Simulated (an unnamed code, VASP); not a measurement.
# CdO (Monteponite): VASP beside the unnamed code

Aim: how closely do two programs agree when they are given the same cell, functional and k mesh? The cell is taken from a series of VASP runs on this material, whose earlier steps may have relaxed, scaled or displaced it; both programs get it as it stands.

Calculated with the unnamed code; plane waves, with VASP 6.6.1 beside it; band structure at HSE06, spin-orbit coupling.

## (1) The starting structure

The structure is cubic, space group Fm-3m (No. 225). The conventional cell has a = 4.695 Å, b = 4.695 Å, c = 4.695 Å, α = 90.00°, β = 90.00°, γ = 90.00°. Cd has 6 O at 2.35 Å nearest. Nearest to O lie 6 Cd at 2.35 Å. Farther neighbours and most contacts between anions are not listed.

## (2) the unnamed code: band structure, HSE06, spin-orbit coupling

The unnamed code runs on its fully relativistic PAW (standard-fr) files.

Levels along a path test the potential and the projectors away from the mesh points.

File input.yaml:

```yaml
crystal:
  lattice:
    - [0.0, 2.34765, 2.34765]
    - [2.34765, 0.0, 2.34765]
    - [2.34765, 2.34765, 0.0]
  atoms:
    - { symbol: Cd, position: [0.0, 0.0, 0.0] }
    - { symbol: O, position: [0.5, 0.5, 0.5] }
hamiltonian:
  xc: { exchange: pbe, correlation: pbe, exx: { coeff: 0.25, omega: 0.2 } }
  pseudopotentials: { kind: paw_fr }
magnetization:
  noncollinear: true
  spin_orbit: true
kpoints:
  mp_grid: { grid: [5, 5, 5] }
  band_path:
    path:
      - [0.0, 0.0, 0.0]
      - [0.5, 0.0, 0.5]
      - [0.5, 0.22222, 0.72222]
      - [0.40278, 0.34722, 0.75]
      - [0.125, 0.125, 0.25]
      - [0.27778, 0.27778, 0.27778]
      - [0.5, 0.5, 0.5]
      - [0.55556, 0.38889, 0.55556]
      - [0.58333, 0.25, 0.66667]
      - [0.5, 0.30556, 0.69444]
      - [0.48611, 0.48611, 0.52778]
      - [0.625, 0.25, 0.625]
      - [0.5, 0.0, 0.5]
    npoints: 1
scf:
  occupations: { method: gaussian, width: 0.03 }
  n_extra_bands: 14
output:
  forces: true
  stress: true
  eigenvalues: true
```

Run with:

```sh
$ dft run input.yaml --threads 4 --pin off --max-ram 9216MiB --backend cpu --events-out ev --progress --plain --runs-dir out
```

Numbers of over 12 decimals in the logs are rounded to 6 here.

The log of the run:

```text
Warning: output.stress: scf.convergence.dr2_threshold = 1e-7 eV (the SCF's general default) is looser than the 2e-10 eV advised for a printed stress (1e-10 eV for each atom of the cell: 2). What an SCF threshold leaves in a stress goes as its square root, and in the free energy as the threshold itself, and one threshold admits the most on a small cell: [figures from the program's tests cut] Set scf.convergence.dr2_threshold to 2e-10 eV or tighter. The threshold is an SCF's pass mark: one that does not reach it within its budget of iterations ends unconverged, or closes short of it on a stop that the run arms, and scf.convergence.dr2_threshold's page says what that costs each kind of run
Warning: output.stress: scf.exx.energy_threshold = 1e-6 eV is looser than the 2e-8 eV advised for a stress under a hybrid functional (1e-8 eV for each atom of the cell: 2). Every SCF of the exchange loop can meet its threshold on dr2 while the loop round them stops early: no threshold on dr2 bounds what that leaves in the stress. Set scf.exx.energy_threshold to 2e-8 eV or tighter. The threshold is the loop's pass mark: a loop that does not reach it within its budget of cycles ends unconverged, and scf.exx.energy_threshold's page has the law
scf.n_extra_bands = 14 over 26 filled bands (N_el = 26.0): the run solves 40 bands
Engine: dft, x86_64-unknown-linux-gnu
Pseudopotentials: kind: paw_fr
Pseudopotential: Cd, paw_fr, valence charge 20, recommended cutoff 420 eV (normal), Cd.paw#standard-fr
Pseudopotential: O, paw_fr, valence charge 6, recommended cutoff 420 eV (normal), O.paw#standard-fr
Functional definition: unnamed
  parameter a_1 = 0.25
  parameter omega_1 = 0.2/angstrom
  exchange = pbe_x + (-a_1)*pbe_x_sr(omega_1) + a_1*exact_x_sr(omega_1)
  correlation = pbe_c
non-collinear run that drives no moment, with spin-orbit: no starting moment large enough to seed its density (crystal.atoms[].spin), no starting occupations that ask for one, no magnetisation constraint and no magnetic field, so the semilocal B_xc is pinned to zero
Crystal: 2 atoms, lattice volume = 25.878 Å³
Basis set: ecut = 420 eV, 531 PW (Γ), exchange–correlation on 48×48×48 points (8 copies of the dense FFT grid, shifted against one another)
Bands: 40, of which v1, the nominal top of the filled ones, is band 26 counted from 1 (25 counted from 0)
Symmetry: 48 space group operations + 48 with time reversal
Magnetic group: BNS 225.117 (UNI 1619), of the structure as read, at distance tolerance 3.0e-5 Å
k-points: 10 of 125
Projection manifold: j_resolved (fully-relativistic pseudo-atomic orbitals)
Non-local potential: Cd, projectors of the file, l = 0: 3, l = 1: 4, l = 2: 4, l = 3: 2
Non-local potential: O, projectors of the file, l = 0: 2, l = 1: 4, l = 2: 2
PAW form: soft (Blöchl's): semilocal exchange-correlation on the pseudo side does not see the compensation charge
PAW frozen core: Cd, regenerated for the run's functional, and the local potential with it (the file was generated under x = pbe(κ = 0.804, μ = 0.219515), c = pbe(β = 0.066725))
PAW frozen core: O, regenerated for the run's functional, and the local potential with it (the file was generated under x = pbe(κ = 0.804, μ = 0.219515), c = pbe(β = 0.066725))
PAW one-centre angular grid: Cd, 590 points (default); XC on 96 Gauss nodes
PAW one-centre angular grid: O, 110 points (default); XC on 64 Gauss nodes
Initial density: superposition of atomic densities (chi_scale 0.1, normalization cell, long waves kept (reshape's long-wave potential 0.00 eV rms))
Initial wavefunctions: pseudopotential atomic-orbital guess
Functional: x = pbe(κ = 0.804, μ = 0.219515), c = pbe(β = 0.066725), warm-up for x = pbe(κ = 0.804, μ = 0.219515) + 0.25 (exact − pbe) at short range (hse, ω = 0.2 Å⁻¹), c = pbe(β = 0.066725)
SCF iter   1: F=—  HF=-8824.514646 eV  |F-HF|=—  |Δ(HF+E_count)|=         —  Δρ=9.06e-2  dr2=1.55e0  dr2_m=0.00e0 (ungated)  ethr=1.00e-1  |M|=0.00e0 ∫|m|=0.00e0 μB  |m|>n=0.0e0 m-floor=0.0e0 τ_xc=0.0e0  β_m=0.30  ⟨swp⟩=6.2  Hψ=1354  notcnv=0
preconditioner: auto → none  [insulator: Δε(μ)=1.995 eV  Ē_g=20.649 eV  σ=0.030 eV  W_gap=0.95  n_scr=14 (ndim 8)  ℏωp=31.0 eV  f_vac=0.000  D(μ)=1.60/eV (n_scr^D=14)]
SCF iter   2: F=—  HF=-8824.101427 eV  |F-HF|=—  |Δ(HF+E_count)|=   4.13e-1  Δρ=3.16e-2  dr2=1.64e-1  dr2_m=0.00e0 (ungated)  ethr=5.97e-3  |M|=0.00e0 ∫|m|=0.00e0 μB  |m|>n=0.0e0 m-floor=0.0e0 τ_xc=0.0e0  β_m=0.33  ⟨swp⟩=3.2  Hψ=940  notcnv=0  defer=2
SCF iter   3: F=—  HF=-8824.086459 eV  |F-HF|=—  |Δ(HF+E_count)|=   1.50e-2  Δρ=1.88e-2  dr2=3.49e-2  dr2_m=0.00e0 (ungated)  ethr=6.32e-4  |M|=0.00e0 ∫|m|=0.00e0 μB  |m|>n=0.0e0 m-floor=0.0e0 τ_xc=0.0e0  β_m=0.42  ⟨swp⟩=2.8  Hψ=836  notcnv=0  defer=2
SCF iter   4: F=—  HF=-8824.093192 eV  |F-HF|=—  |Δ(HF+E_count)|=   6.73e-3  Δρ=6.93e-3  dr2=4.59e-3  dr2_m=0.00e0 (ungated)  ethr=1.34e-4  |M|=0.00e0 ∫|m|=0.00e0 μB  |m|>n=0.0e0 m-floor=0.0e0 τ_xc=0.0e0  β_m=0.54  ⟨swp⟩=2.9  Hψ=830  notcnv=0  defer=2
iter 5 solved again at ethr=1.25e-7 eV; its pass at ethr=1.76e-5 eV (dr2=3.24e-5 eV) is discarded
[...]
preconditioner: auto → none  [insulator: Δε(μ)=0.946 eV  Ē_g=22.672 eV  σ=0.030 eV  W_gap=1.00  n_scr=14 (ndim 8)  ℏωp=31.0 eV  f_vac=0.000  D(μ)=0.00/eV (n_scr^D=0)]
SCF iter   2: F=—  HF=-8823.991541 eV  |F-HF|=—  |Δ(HF+E_count)|=   6.36e-3  Δρ=8.66e-3  dr2=1.32e-2  dr2_m=0.00e0 (ungated)  ethr=1.22e-4  |M|=0.00e0 ∫|m|=0.00e0 μB  |m|>n=0.0e0 m-floor=0.0e0 τ_xc=0.0e0  β_m=0.44  ⟨swp⟩=2.9  Hψ=846  notcnv=0  defer=2
SCF iter   3: F=—  HF=-8823.988929 eV  |F-HF|=—  |Δ(HF+E_count)|=   2.61e-3  Δρ=4.68e-3  dr2=2.60e-3  dr2_m=0.00e0 (ungated)  ethr=5.07e-5  |M|=0.00e0 ∫|m|=0.00e0 μB  |m|>n=0.0e0 m-floor=0.0e0 τ_xc=0.0e0  β_m=0.53  ⟨swp⟩=3.1  Hψ=898  notcnv=0
SCF iter   4: F=—  HF=-8823.988356 eV  |F-HF|=—  |Δ(HF+E_count)|=   5.73e-4  Δρ=1.75e-3  dr2=8.88e-4  dr2_m=0.00e0 (ungated)  ethr=9.54e-6  |M|=0.00e0 ∫|m|=0.00e0 μB  |m|>n=0.0e0 m-floor=0.0e0 τ_xc=0.0e0  β_m=0.49  ⟨swp⟩=3.0  Hψ=838  notcnv=0
SCF iter   5: F=—  HF=-8823.988150 eV  |F-HF|=—  |Δ(HF+E_count)|=   2.06e-4  Δρ=9.88e-4  dr2=2.63e-4  dr2_m=0.00e0 (ungated)  ethr=3.35e-6  |M|=0.00e0 ∫|m|=0.00e0 μB  |m|>n=0.0e0 m-floor=0.0e0 τ_xc=0.0e0  β_m=0.53  ⟨swp⟩=2.0  Hψ=660  notcnv=0
SCF iter   6: F=-8823.988070 eV  HF=-8823.988080 eV  |F-HF|=9.92e-6  |Δ(HF+E_count)|=   7.01e-5  Δρ=2.46e-4  dr2=1.45e-5  dr2_m=0.00e0 (ungated)  ethr=1.01e-6  |M|=0.00e0 ∫|m|=0.00e0 μB  |m|>n=0.0e0 m-floor=0.0e0 τ_xc=0.0e0  ⟨swp⟩=2.7  Hψ=696  notcnv=0
SCF 2 stopped early in 6 iterations: F = -8823.988070 eV  dr2 = 1.45e-5
  greatest PAW one-centre occupation: 1.000 electrons in one spin orbital (limit 2), on the Cd atom at site 0 (counted from 0), in its partial waves of l = 1
hybrid outer 1: dexx = +1.468e-2 eV, tail = 6.31e-5 eV
Projection manifold: j_resolved (fully-relativistic pseudo-atomic orbitals)
Exchange kernel: α = 0.2500, screened, ω = 0.2000 Å⁻¹, Wigner–Seitz truncation, v(0) = 1109.0285 eV·Å³, q-mesh 5×5×5, nearest image of the exchange supercell L = 16.60 Å, pair-density grid 15×15×15, without the augmentation charges, whose exchange is taken in its separable form by FFT convolution over the k-point mesh (sized by the pseudopotential files, 20×20×20 at the most), smooth part of the exact exchange by density-matrix convolution
Frozen-core exchange: fock
SCF iter   1: F=—  HF=-8823.988026 eV  |F-HF|=—  |Δ(HF+E_count)|=         —  Δρ=1.04e-4  dr2=1.40e-6  dr2_m=0.00e0 (ungated)  ethr=1.21e-6  |M|=0.00e0 ∫|m|=0.00e0 μB  |m|>n=0.0e0 m-floor=0.0e0 τ_xc=0.0e0  β_m=0.30  ⟨swp⟩=4.0  Hψ=942  notcnv=0
preconditioner: auto → none  [insulator: Δε(μ)=1.061 eV  Ē_g=22.620 eV  σ=0.030 eV  W_gap=1.00  n_scr=14 (ndim 8)  ℏωp=31.0 eV  f_vac=0.006  D(μ)=0.00/eV (n_scr^D=0)]
SCF iter   2: F=—  HF=-8823.988027 eV  |F-HF|=—  |Δ(HF+E_count)|=   8.28e-7  Δρ=4.57e-5  dr2=2.23e-7  dr2_m=0.00e0 (ungated)  ethr=4.99e-9  |M|=0.00e0 ∫|m|=0.00e0 μB  |m|>n=0.0e0 m-floor=0.0e0 τ_xc=0.0e0  β_m=0.32  ⟨swp⟩=3.6  Hψ=870  notcnv=0
SCF iter   3: F=—  HF=-8823.988027 eV  |F-HF|=—  |Δ(HF+E_count)|=   5.12e-8  Δρ=3.07e-5  dr2=1.04e-7  dr2_m=0.00e0 (ungated)  ethr=7.48e-10  |M|=0.00e0 ∫|m|=0.00e0 μB  |m|>n=0.0e0 m-floor=0.0e0 τ_xc=0.0e0  β_m=0.53  ⟨swp⟩=2.8  Hψ=700  notcnv=0  defer=8
SCF iter   4: F=—  HF=-8823.988027 eV  |F-HF|=—  |Δ(HF+E_count)|=   8.44e-9  Δρ=1.98e-5  dr2=6.71e-8  dr2_m=0.00e0 (ungated)  ethr=3.98e-10  |M|=0.00e0 ∫|m|=0.00e0 μB  |m|>n=0.0e0 m-floor=0.0e0 τ_xc=0.0e0  β_m=0.65  ⟨swp⟩=3.4  Hψ=774  notcnv=0  defer=4
SCF iter   5: F=-8823.988027 eV  HF=-8823.988027 eV  |F-HF|=1.23e-9  |Δ(HF+E_count)|=   2.03e-8  Δρ=2.98e-6  dr2=1.61e-9  dr2_m=0.00e0 (ungated)  ethr=2.51e-10  |M|=0.00e0 ∫|m|=0.00e0 μB  |m|>n=0.0e0 m-floor=0.0e0 τ_xc=0.0e0  ⟨swp⟩=3.3  Hψ=746  notcnv=0  defer=4
SCF 3 converged in 5 iterations: F = -8823.988027 eV  dr2 = 1.61e-9
  Residual-converged pass: ⟨swp⟩=2.7  Hψ=674  notcnv=0  max |occ|·‖R‖ = 2.1e-6 eV (tolerance 2.4e-6 eV)  dr2=1.56e-9  dr2_m=0.00e0 (ungated)  dr2_onsite=2.62e-10  max |Δocc| = 5.1e-144
hybrid outer 2: dexx = +1.039e-6 eV, tail = 2.43e-8 eV, Δε = 5.29e-3 eV (about 1.37e-4 eV left of the loop's levels)
NSCF: frozen V_eff on 13 k-points
hybrid SCF converged: 2 outer / 11 inner (+9 warm-up), last move |dexx| = 1.04e-6 eV, tail = 2.43e-8 eV
Magnetization: |M| = 0.0000 μB,  M = (+0.0000, +0.0000, +0.0000) μB
Absolute magnetization: 0.0000 μB (∫|m|)
  site 0: m = (+0.0000, +0.0000, +0.0000) μB, |m| = 0.0000 μB  (R = 0.97 Å)
  site 1: m = (+0.0000, +0.0000, +0.0000) μB, |m| = 0.0000 μB  (R = 0.97 Å)
Free energy (F): -8823.988027 eV
Frozen-core exchange: fock
Harris-Foulkes:  -8823.988027 eV  (|F-HF|=1.23e-9)
Internal energy: -8823.988027 eV  (E = F + TS)
E sigma→0 (E₀):  -8823.988027 eV
Fermi energy:    12.116179 eV
--- Per-component energies (eV) ---
  E_band       = -420.520030
  E_kinetic    = 682.107879
  E_local      = -3033.689979  (includes V_loc(G=0)·N_el)
  E_nonlocal   = 81.764391
  E_hartree    = 1409.063244
  E_xc         = -199.741404
  E_vxc        = -249.840182  (∫ρ·V_xc dr)
  E_exx        = -108.092861  (= α·E_x^exact, valence–valence)
  E_paw        = -4188.452708  (= ΣΔE_a)
  E_vpaw       = -502.806210  (= ΣTr[D̂ρ^β])
  E_aug_tail   = 0.002373  (compensation charges beyond the density's cutoff)
  E_ewald      = -3466.329466
  E_core_change = -0.619494  (= ΣΔE_core)
  E_smearing   = -0.000000  (= −TS)
  E_closure    = -0.000002  (closes the sum)
  Σ components = -8823.988027   (vs F -8823.988027, Δ=0.00e0)
--- Forces (eV/Å), atoms counted from 1 ---
  atom   1  Cd     0.00000000     0.00000000     0.00000000
  atom   2  O      0.00000000    -0.00000000    -0.00000000
  max |Σ_I F_I| component: 1.67e-25 eV/Å
--- Stress (GPa, compression-positive) ---
        0.910918      -0.000000      -0.000000
       -0.000000       0.910918      -0.000000
        0.000000      -0.000000       0.910918
  P = ⅓ Tr σ = 0.9109 GPa (9.109 kbar)
--- Band table (eV; the first three rows and the last of 10) ---
  k-point 0: bands = [... 22 lower, 10.3316, 10.3316, 10.3316, 10.3316, 12.6452, 12.6452, 27.8000, 27.8000, ... 10 higher]
  k-point 1: bands = [... 22 lower, 10.7959, 10.7959, 10.8195, 10.8195, 15.0412, 15.0412, 24.7029, 24.7029, ... 10 higher]
  k-point 2: bands = [... 22 lower, 11.5691, 11.5691, 11.5854, 11.5854, 17.3038, 17.3038, 21.4964, 21.4964, ... 10 higher]
  k-point 9: bands = [... 22 lower, 8.9670, 8.9670, 10.3326, 10.3326, 19.4008, 19.4008, 21.6255, 21.6255, ... 10 higher]
```

Elapsed: 77 s, on 4 threads of Intel Xeon Platinum 8488C (Sapphire Rapids), shared host; peak memory 0.9 GiB.

The column dr2 measures how far the density is from self-consistency, as an energy; F and HF (Harris–Foulkes) agree once it is small.

(Continued in part 2 of 2.)

[Lines on the potential files, build, host, timing and source positions are cut from VASP's logs without a mark.]

[Logs are printed without paths, hosts, clocks, repeated set-up lines and the standing remarks that a program may print on its own settings, such as how far it seeks lower states.]

[Hosts, paths, dates, database ids (printed as entryN), source tags and the programs' standing remarks are cut or masked in the printed files.]
